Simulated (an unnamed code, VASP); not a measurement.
# Cross-check of TaC between VASP and the unnamed code

Wanted: the spread between two codes on one cell, functional and k mesh. The cell is taken from a series of runs on this material, whose earlier steps may have relaxed, scaled, displaced or heated it; both programs get it as it stands.

Main program and level: unnamed code; plane waves, with VASP 6.6.1 beside it; LDA.

### 1. The structure

It takes space group R-3m (No. 166, trigonal). The conventional cell has a = 3.027 Å, b = 3.027 Å, c = 7.818 Å, α = 90.00°, β = 90.00°, γ = 120.00°. Nearest to C lie 6 Ta at 2.18 Å. Ta has 6 C at 2.18 Å nearest. Farther neighbours are not listed.

### 2. VASP: zone-centre phonons, LDA

Second derivatives magnify differences that forces hide, and they need a tight electronic threshold.

Lines of VASP's logs that name or quote its potential files are left out.

Input file INCAR:

```
SYSTEM = TaC
PREC = Accurate
ENCUT = 600
EDIFF = 1E-08
NELM = 120
ISMEAR = 1
SIGMA = 0.2
LREAL = .FALSE.
ALGO = Normal
GGA = CA
NBANDS = 13
LASPH = .TRUE.
LORBIT = 11
LWAVE = .FALSE.
LCHARG = .FALSE.
ISIF = 2
IBRION = 8
GGA_COMPAT = .FALSE.
KPAR = 2
```

Input file POSCAR:

```
TaC
1.0
    0.0773791482      2.2180569949      2.2180569949
    2.2180569949      0.0773791482      2.2180569949
    2.2180569949      2.2180569949      0.0773791482
C Ta
1 1
Direct
    0.5000000000      0.5000000000      0.5000000000
    0.0000000000      0.0000000000      0.0000000000
```

Input file KPOINTS:

```
Automatic mesh
0
Gamma
16 16 16
0 0 0
```

Potentials, in the order of the species: C and Ta_pv (LDA family, release 64).

On the command line:

```console
mpirun -np 2 vasp_std
```

Numbers of over 12 decimals in the logs are rounded to 6 here.

The log of the run:

```text
[banner, memory and clock lines left out]
running    2 mpi-ranks, on    1 nodes
 distrk:  each k-point on    1 cores,    2 groups
 distr:  one band on    1 cores,    1 groups

 POSCAR found type information on POSCAR C Ta
 POSCAR found :  2 types and       2 ions
 LDA part: xc-table for (Slater(with rela. corr.)+CA(PZ))
 , standard interpolation
 POSCAR, INCAR and KPOINTS ok, starting setup
 FFT: planning ... GRIDC
 FFT: planning ... GRID_SOFT
 FFT: planning ... GRID
 WAVECAR not read
 entering main loop
       N       E                     dE             d eps       ncg     rms          rms(c)
DAV:   1     0.867798811799E+02    0.86780E+02   -0.86881E+03 10842   0.127E+03
DAV:   2    -0.246457281694E+02   -0.11143E+03   -0.10624E+03 12738   0.320E+02
DAV:   3    -0.276658001086E+02   -0.30201E+01   -0.29839E+01 13605   0.469E+01
DAV:   4    -0.276887797555E+02   -0.22980E-01   -0.22968E-01 11807   0.430E+00
DAV:   5    -0.276889277841E+02   -0.14803E-03   -0.14802E-03 13422   0.324E-01    0.276E+01
DAV:   6    -0.242686195172E+02    0.34203E+01   -0.89878E+00 12646   0.273E+01    0.104E+01
DAV:   7    -0.242302694291E+02    0.38350E-01   -0.46048E-01 12732   0.530E+00    0.657E+00
DAV:   8    -0.241987155706E+02    0.31554E-01   -0.91055E-02 12857   0.212E+00    0.106E+00
DAV:   9    -0.241939743591E+02    0.47412E-02   -0.12084E-02 12627   0.695E-01    0.109E-01
DAV:  10    -0.241939640941E+02    0.10265E-04   -0.61980E-04 13211   0.305E-01    0.429E-02
DAV:  11    -0.241939202111E+02    0.43883E-04   -0.79720E-05 12975   0.773E-02    0.821E-03
DAV:  12    -0.241939205729E+02   -0.36173E-06   -0.93403E-06 13042   0.266E-02    0.521E-03
DAV:  13    -0.241939204095E+02    0.16334E-06   -0.21135E-07 13271   0.407E-03    0.334E-03
DAV:  14    -0.241939203751E+02    0.34455E-07   -0.10019E-07 13177   0.235E-03    0.224E-04
DAV:  15    -0.241939203748E+02    0.25670E-09   -0.20822E-09  6896   0.429E-04
   1 F= -.24193920E+02 E0= -.24194029E+02  d E =0.325609E-03
 Linear response reoptimize wavefunctions to high precision
DAV:   1    -0.241939203748E+02    0.68212E-12   -0.23052E-10  7796   0.128E-04
 Linear response DOF=           2
 Linear response progress:
  Degree of freedom:   1/  2
       N       E                     dE             d eps       ncg     rms          rms(c)
RMM:   1    -0.126402216822E+00   -0.12640E+00    0.19644E-02 63065   0.223E+00
RMM:   2    -0.120706640784E+00    0.56956E-02   -0.36317E-03 49473   0.424E-01    0.168E-01
RMM:   3    -0.120939627761E+00   -0.23299E-03   -0.10192E-03 43847   0.200E-01    0.779E-02
RMM:   4    -0.121852976731E+00   -0.91335E-03   -0.53670E-04 46114   0.140E-01    0.164E-02
RMM:   5    -0.121884598071E+00   -0.31621E-04   -0.21160E-05 51688   0.354E-02    0.381E-03
RMM:   6    -0.121899241775E+00   -0.14644E-04   -0.17578E-06 53557   0.803E-03    0.131E-03
RMM:   7    -0.121889566286E+00    0.96755E-05   -0.17452E-07 53443   0.228E-03    0.234E-04
RMM:   8    -0.121891933603E+00   -0.23673E-05   -0.32911E-08 55029   0.784E-04    0.109E-04
RMM:   9    -0.121890851697E+00    0.10819E-05   -0.61778E-09 53803   0.290E-04    0.147E-05
RMM:  10    -0.121890768354E+00    0.83343E-07   -0.28446E-08 59912   0.103E-04    0.691E-06
RMM:  11    -0.121890838870E+00   -0.70516E-07   -0.62081E-09 56085   0.436E-05    0.252E-06
RMM:  12    -0.121890857589E+00   -0.18719E-07   -0.26426E-09 56458   0.246E-05    0.848E-07
RMM:  13    -0.121890850057E+00    0.75316E-08   -0.79488E-09 45632   0.174E-05    0.554E-07
 first order change of Fermi-energy  -0.12545E-04
 force on displaced ion       1 direction 1 : -15.677   0.155   0.155
 Linear response progress:
  Degree of freedom:   2/  2
       N       E                     dE             d eps       ncg     rms          rms(c)
RMM:   1    -0.137487046833E+00   -0.13749E+00    0.10808E+01 29194   0.258E+01
RMM:   2    -0.167140915938E+00   -0.29654E-01   -0.28489E-02 45898   0.158E+00    0.122E-01
RMM:   3    -0.166162998690E+00    0.97792E-03   -0.14562E-03 53246   0.264E-01    0.598E-02
RMM:   4    -0.165469225823E+00    0.69377E-03   -0.23786E-04 57732   0.112E-01    0.212E-02
RMM:   5    -0.165265976341E+00    0.20325E-03   -0.25178E-05 58421   0.284E-02    0.408E-03
RMM:   6    -0.165259728117E+00    0.62482E-05   -0.50941E-06 57346   0.947E-03    0.104E-03
RMM:   7    -0.165256637400E+00    0.30907E-05   -0.14100E-06 60263   0.316E-03    0.373E-04
RMM:   8    -0.165257905714E+00   -0.12683E-05   -0.23823E-07 60075   0.135E-03    0.115E-04
RMM:   9    -0.165259003726E+00   -0.10980E-05   -0.36443E-07 57485   0.631E-04    0.435E-05
RMM:  10    -0.165259438138E+00   -0.43441E-06   -0.23599E-07 58566   0.350E-04    0.187E-05
RMM:  11    -0.165259657071E+00   -0.21893E-06   -0.15363E-07 60578   0.197E-04    0.513E-06
RMM:  12    -0.165259640616E+00    0.16454E-07   -0.71171E-08 59412   0.117E-04    0.195E-06
RMM:  13    -0.165259632436E+00    0.81807E-08   -0.54687E-08 59756   0.751E-05    0.354E-06
 first order change of Fermi-energy   0.25253E-03
 force on displaced ion       2 direction 1 : -15.683   0.155   0.155
 Linear response finished
```

OUTCAR, selected parts (step 2):

```text
ion  position               nearest neighbor table
   1  0.500  0.500  0.500-   2 2.18   2 2.18   2 2.18   2 2.18   2 2.18   2 2.18
   2  0.000  0.000  0.000-   1 2.18   1 2.18   1 2.18   1 2.18   1 2.18   1 2.18

  LATTYP: Found a trigonal (rhomboedric) cell.
 ALAT       =     3.1377605386
 COS(alpha) =     0.5345607162

 Subroutine GETGRP returns: Found 12 space group operations
 (whereof 12 operations were pure point group operations)

The static configuration has the point symmetry D_3d.

 Found    417 irreducible k-points:

   k-points           NKPTS =    417   k-points in BZ     NKDIM =    417   number of bands    NBANDS=     13

   dimension x,y,z NGX =    28 NGY =   28 NGZ =   28
   dimension x,y,z NGXF=    56 NGYF=   56 NGZF=   56

   ENCUT  =  600.0 eV  44.10 Ry    6.64 a.u.   6.27  6.27  6.27*2*pi/ulx,y,z

   NELECT =      15.0000    total number of electrons

 k-points in reciprocal lattice and weights: Automatic mesh
   0.00000000  0.00000000  0.00000000       0.000
   0.06250000  0.00000000  0.00000000       0.001
   0.12500000  0.00000000  0.00000000       0.001
   0.18750000  0.00000000 -0.00000000       0.001
   0.25000000  0.00000000  0.00000000       0.001
   0.31250000 -0.00000000 -0.00000000       0.001
   0.37500000  0.00000000 -0.00000000       0.001
   0.43750000 -0.00000000 -0.00000000       0.001
   0.50000000  0.00000000  0.00000000       0.001
[...]
-0.43750000  0.50000000  0.43750000       0.001
   0.50000000  0.50000000  0.50000000       0.000

 average (electrostatic) potential at core
       1 -50.1852       2 -34.6957

  Total        2.2246866      2.2246866      2.2246866     -0.9825985     -0.9825985     -0.9825985
  in kB      172.3312394    172.3312394    172.3312394    -76.1151768    -76.1151768    -76.1151768
  external PRESSURE =     172.3312394 kB  Pullay stress =       0.0000000 kB

  energy-cutoff  :      600.00
  volume of cell :       20.68
      direct lattice vectors                 reciprocal lattice vectors
     0.077379148  2.218056995  2.218056995    -0.237575206  0.229566546  0.229566546
     2.218056995  0.077379148  2.218056995     0.229566546 -0.237575206  0.229566546
     2.218056995  2.218056995  0.077379148     0.229566546  0.229566546 -0.237575206

 POSITION                                       TOTAL-FORCE (eV/Angst)
 -----------------------------------------------------------------------------------
      2.25675      2.25675      2.25675        -0.000000     -0.000000     -0.000000
      0.00000      0.00000      0.00000         0.000000      0.000000      0.000000
 -----------------------------------------------------------------------------------
    total drift:                                0.000000      0.000000      0.000000

 Eigenvectors and eigenvalues of the dynamical matrix
 ----------------------------------------------------

   1 f  =   18.534969 THz   116.458648 2PiTHz  618.260033 cm-1    76.654440 meV
             X         Y         Z           dx          dy          dz
      2.256747  2.256747  2.256747    -0.708053    0.658760    0.049293
      0.000000  0.000000  0.000000     0.182454   -0.169751   -0.012702

   2 f  =   18.534969 THz   116.458648 2PiTHz  618.260033 cm-1    76.654440 meV
             X         Y         Z           dx          dy          dz
      2.256747  2.256747  2.256747    -0.351876   -0.437254    0.789130
      0.000000  0.000000  0.000000     0.090672    0.112673   -0.203346

   3 f  =   18.260550 THz   114.734417 2PiTHz  609.106371 cm-1    75.519531 meV
             X         Y         Z           dx          dy          dz
      2.256747  2.256747  2.256747    -0.559086   -0.559086   -0.559086
      0.000000  0.000000  0.000000     0.144069    0.144069    0.144069

   4 f/i=    0.000759 THz     0.004767 2PiTHz    0.025310 cm-1     0.003138 meV
             X         Y         Z           dx          dy          dz
      2.256747  2.256747  2.256747    -0.180830    0.171708    0.009122
      0.000000  0.000000  0.000000    -0.701751    0.666353    0.035399

   5 f/i=    0.000759 THz     0.004767 2PiTHz    0.025310 cm-1     0.003138 meV
             X         Y         Z           dx          dy          dz
      2.256747  2.256747  2.256747     0.093869    0.109668   -0.203538
      0.000000  0.000000  0.000000     0.364282    0.425594   -0.789875

   6 f/i=    0.000817 THz     0.005134 2PiTHz    0.027257 cm-1     0.003379 meV
             X         Y         Z           dx          dy          dz
      2.256747  2.256747  2.256747     0.144069    0.144069    0.144070
      0.000000  0.000000  0.000000     0.559086    0.559086    0.559087

 ELASTIC MODULI CONTR FROM IONIC RELAXATION (kBar)
 Direction    XX          YY          ZZ          XY          YZ          ZX
 --------------------------------------------------------------------------------
 XX           0.0000      0.0000      0.0000      0.0000      0.0000      0.0000
 YY           0.0000      0.0000      0.0000      0.0000      0.0000      0.0000
 ZZ           0.0000      0.0000      0.0000      0.0000      0.0000      0.0000
 XY           0.0000      0.0000      0.0000      0.0000      0.0000      0.0000
 YZ           0.0000      0.0000      0.0000      0.0000      0.0000      0.0000
 ZX           0.0000      0.0000      0.0000      0.0000      0.0000      0.0000
 --------------------------------------------------------------------------------
```

### 3. The unnamed code: zone-centre phonons, LDA

The unnamed code runs on its PAW soft_1 files.

The same cell, functional (in two slightly different forms), mesh and smearing now go to the unnamed code, which takes its cutoff from its data sets.

Input file input.yaml:

```yaml
crystal:
  lattice:
    - [0.0773791482, 2.2180569949, 2.2180569949]
    - [2.2180569949, 0.0773791482, 2.2180569949]
    - [2.2180569949, 2.2180569949, 0.0773791482]
  atoms:
    - { symbol: C, position: [0.5, 0.5, 0.5] }
    - { symbol: Ta, position: [0.0, 0.0, 0.0] }
kpoints:
  mp_grid: { grid: [16, 16, 16] }
hamiltonian:
  xc: lda
  pseudopotentials: { kind: paw, paw: { folder: soft_1 }, xc_functional: pbe }
scf:
  occupations: { method: methfessel_paxton, width: 0.2 }
output:
  eigenvalues: true
phonons:
  method: dfpt
```

On the command line:

```console
dft run input.yaml --threads 4 --pin off --max-ram 10240MiB --backend cpu --events-out ev --progress --plain --runs-dir out
```

The log of the run:

```text
Engine: dft, x86_64-unknown-linux-gnu
Pseudopotentials: kind: paw
Pseudopotential: C, paw, valence charge 4, recommended cutoff 420 eV (normal), soft_1/C.paw
Pseudopotential: Ta, paw, valence charge 13, recommended cutoff 420 eV (normal), soft_1/Ta.paw
Functional definition: SPW92
  exchange = slater_x
  correlation = pw_c
Crystal: 2 atoms, lattice volume = 20.683 Å³
Basis set: ecut = 420 eV, 399 PW (Γ), exchange–correlation on 48×48×48 points (8 copies of the dense FFT grid, shifted against one another)
Bands: 13, of which v1, the nominal top of the filled ones, is band 9 counted from 1 (8 counted from 0)
Symmetry: 12 space group operations
k-points: 1098 of 4096 (irreducible under 2 space group operations, time reversal used)
Non-local potential: C, projectors of the file, l = 0: 2, l = 1: 2, l = 2: 1
Non-local potential: Ta, projectors of the file, l = 0: 3, l = 1: 2, l = 2: 2, l = 3: 1
PAW form: soft (Blöchl's): semilocal exchange-correlation on the pseudo side does not see the compensation charge
PAW frozen core: C, regenerated for the run's functional, and the local potential with it (the file was generated under x = pbe(κ = 0.804, μ = 0.219515), c = pbe(β = 0.066725))
PAW frozen core: Ta, regenerated for the run's functional, and the local potential with it (the file was generated under x = pbe(κ = 0.804, μ = 0.219515), c = pbe(β = 0.066725))
PAW one-centre angular grid: C, 110 points (default); XC on 64 Gauss nodes
PAW one-centre angular grid: Ta, 590 points (default); XC on 64 Gauss nodes
Initial density: superposition of atomic densities (chi_scale 0.1, normalization cell, long waves kept (reshape's long-wave potential 0.00 eV rms))
Initial wavefunctions: pseudopotential atomic-orbital guess
Functional: x = slater, c = lda
SCF iter   1: F=—  HF=-9928.595143 eV  |F-HF|=—  |Δ(HF+E_count)|=         —  Δρ=1.14e-1  dr2=3.61e0  ethr=3.10e-3  ⟨swp⟩=5.0  Hψ=153435  notcnv=0
automatic band count: the SCF goes on with 17 bands, as 13 were too few: they end inside the smearing window of the response
preconditioner: auto → none  [metal: Δε(μ)=0.022 eV  Ē_g=15.979 eV  σ=0.200 eV  W_gap=0.09  n_scr=8 (ndim 8)  ℏωp=24.5 eV  f_vac=0.000  D(μ)=0.59/eV (n_scr^D=0)  sad-step TF]
SCF iter   2: F=—  HF=-9928.176257 eV  |F-HF|=—  |Δ(HF+E_count)|=   4.19e-1  S|Δr|=    0.00e0  Δρ=8.42e-2  dr2=1.99e0  ethr=3.10e-3  ⟨swp⟩=1.9  Hψ=29269  notcnv=0  defer=1294
SCF iter   3: F=—  HF=-9927.664822 eV  |F-HF|=—  |Δ(HF+E_count)|=   5.11e-1  S|Δr|=    0.00e0  Δρ=1.73e-2  dr2=7.85e-2  ethr=3.10e-3  ⟨swp⟩=2.1  Hψ=26284  notcnv=0  defer=1294
SCF iter   4: F=—  HF=-9927.644351 eV  |F-HF|=—  |Δ(HF+E_count)|=   2.05e-2  S|Δr|=    0.00e0  Δρ=8.70e-4  dr2=6.20e-5  ethr=4.62e-4  ⟨swp⟩=1.0  Hψ=26932  notcnv=0  defer=2895
SCF iter   5: F=—  HF=-9927.644429 eV  |F-HF|=—  |Δ(HF+E_count)|=   7.87e-5  S|Δr|=    0.00e0  Δρ=1.21e-4  dr2=1.25e-6  ethr=3.64e-7  ⟨swp⟩=2.3  Hψ=21715  notcnv=0  defer=2915
SCF iter   6: F=—  HF=-9927.644429 eV  |F-HF|=—  |Δ(HF+E_count)|=   2.13e-7  S|Δr|=    0.00e0  Δρ=1.82e-5  dr2=4.72e-8  ethr=7.37e-9  ⟨swp⟩=2.0  Hψ=23344  notcnv=0  defer=3026
SCF iter   7: F=—  HF=-9927.644429 eV  |F-HF|=—  |Δ(HF+E_count)|=   8.73e-9  S|Δr|=    0.00e0  Δρ=2.84e-6  dr2=1.03e-9  ethr=2.77e-10  ⟨swp⟩=2.2  Hψ=22401  notcnv=0  defer=3026
SCF iter   8: F=-9927.644429 eV  HF=-9927.644429 eV  |F-HF|=1.82e-12  |Δ(HF+E_count)|=  1.04e-10  S|Δr|=    0.00e0  Δρ=3.82e-7  dr2=8.01e-12  ethr=1.00e-12  ⟨swp⟩=9.6  Hψ=100076  notcnv=0
SCF 1 converged in 8 iterations: F = -9927.644429 eV  dr2 = 8.01e-12
  greatest PAW one-centre occupation: 0.999 electrons in one spin orbital (limit 2), on the Ta atom at site 1 (counted from 0), in its partial waves of l = 0
DFPT response loops at Γ: preconditioner auto → Kerker (q_TF=auto, 2.641 Å⁻¹) (partly filled bands, converged f_vac=0.000); β = 1.00, the filter's whole step (`scf.mixing.beta` (0.50) is not read by the response loops under this deck's `scf.mixing.preconditioner`; to damp them name `kerker` or `kerker_dos`, under which they read `scf.mixing.beta`, and type it under 1.00, their step now; both keys bind the ground state too); Broyden in place of MSR1
SCF converged after 8 iterations
Stability not checked: this state was not tested for a lower state beside it, because cold or Methfessel-Paxton smearing, or corrected tetrahedra, fill the levels in a way that the test cannot read (fill_not_monotonic; see scf.lower_state_search)
Free energy (F): -9927.644429 eV
Harris-Foulkes:  -9927.644429 eV  (|F-HF|=1.82e-12)
Internal energy: -9927.644931 eV  (E = F + TS)
E sigma→0 (E₀):  -9927.644555 eV
Entropy (-TS):   0.000502 eV (0.251 meV/atom)
Fermi energy:    20.985615 eV
Step filling:    the computed levels leave a gap of 0.0000 eV = 0.0 smearing widths at the electron count; against every level under it full and every level over it empty, smearing changes F+E_penalty+E_count by +0.116 meV and its σ→0 estimate by -9.24e-3 meV
--- Per-component energies (eV) ---
  E_band       = -47.033690
  E_kinetic    = 486.109974
  E_local      = -511.103346  (includes V_loc(G=0)·N_el)
  E_nonlocal   = 19.140831
  E_hartree    = 185.575149
  E_xc         = -368.365107
  E_vxc        = -295.858170  (∫ρ·V_xc dr)
  E_paw        = -8150.599122  (= ΣΔE_a)
  E_vpaw       = -116.473404  (= ΣTr[D̂ρ^β])
  E_aug_tail   = 0.000111  (compensation charges beyond the density's cutoff)
  E_ewald      = -1588.725249
  E_core_change = 0.321830  (= ΣΔE_core)
  E_smearing   = 0.000502  (= −TS)
  E_closure    = -0.000000  (closes the sum)
  Σ components = -9927.644429   (vs F -9927.644429, Δ=0.00e0)
--- Band table (eV; the first three rows and the last of 1098) ---
  k-point 0: bands = [... 5 lower, 18.9667, 19.7904, 19.7904, 20.2476, 20.6867, 20.6867, 21.7960, 21.7960, ... 4 higher]
  k-point 1: bands = [... 5 lower, 18.8232, 19.1181, 19.6029, 19.8819, 20.1766, 20.9875, 22.6613, 22.7374, ... 4 higher]
  k-point 2: bands = [... 5 lower, 18.0441, 18.0757, 18.6441, 19.8893, 20.4083, 21.3933, 24.1181, 24.1844, ... 4 higher]
  k-point 1097: bands = [... 5 lower, 11.8094, 15.5676, 15.5676, 23.7116, 23.7116, 24.7242, 27.0333, 31.3597, ... 4 higher]
--- Phonons (Γ-DFPT): 2 representative perturbations + reference, on 1098 of 4096 k-points (Σ response iterations 6) ---
  k mesh reduced under 2 symmetry operations, with k and −k counted as one. Each operation leaves every solved perturbation unchanged. A smaller set is not used because it would not reduce the number of displacements times k-points to solve
  ASR residual: 4.214e-5 → 0.000e0 eV/Å²; symmetrization residual: 7.197e-7 eV/Å²
  ASR residual per site (eV/Å²): 3.30e-5 4.21e-5
  Γ frequencies (cm⁻¹): 0.00 0.00 0.00 606.76 616.57 616.57
  non-analytic LO–TO correction: not included (Born effective charges unavailable; polar crystals: no LO–TO splitting at Γ)
```

Run time: 25 s. Hardware: 4 threads of Intel Xeon at 2.70GHz, shared host; peak memory 1.2 GiB.

### 4. Differences

Known differences besides the potentials themselves: the two LDA forms differ slightly; the data sets hold 17 valence electrons in the unnamed code (on its PAW soft_1 files) and 15 in VASP; the cutoff is 420 eV in the unnamed code and 600 eV in VASP; VASP's log shows a relativistic correction to its local exchange, the unnamed code's none. Total energies have different zeros and are not compared.

Compared:

```
                  quantity  unnamed  VASP  difference
     optical mode 1 (cm⁻¹)   606.8  609.1     -0.39 %
optical mode 2 to 3 (cm⁻¹)   616.6  618.3     -0.27 %
```

Modes are paired by rising frequency, not by their patterns, so a pair may set unlike modes beside each other; they are those without the splitting of longitudinal modes.

### 5. What came out

- r.m.s. difference of the optical zone-centre modes, each program's sorted by frequency (zone-centre phonons, LDA): 1.9 cm⁻¹

In words: The r.m.s. difference of the optical zone-centre modes, each program's sorted by frequency is 1.9 cm⁻¹ (zone-centre phonons, LDA). The data sets hold unlike numbers of valence electrons (17 in the unnamed code and 15 in VASP), so part of the differences may come from the potentials. Such differences can come from data sets, numerical settings and the points named under the comparisons, not from the functional's error against experiment.

[Lines on the potential files, build, host, timing and source positions are cut from VASP's logs without a mark.]

[Logs are printed without paths, hosts, clocks, repeated set-up lines and the standing remarks that a program may print on its own settings, such as how far it seeks lower states.]

[Hosts, paths, dates, database ids (printed as entryN), source tags and the programs' standing remarks are cut or masked in the printed files.]

[VASP runs that did not converge can be left out without a line of their own.]
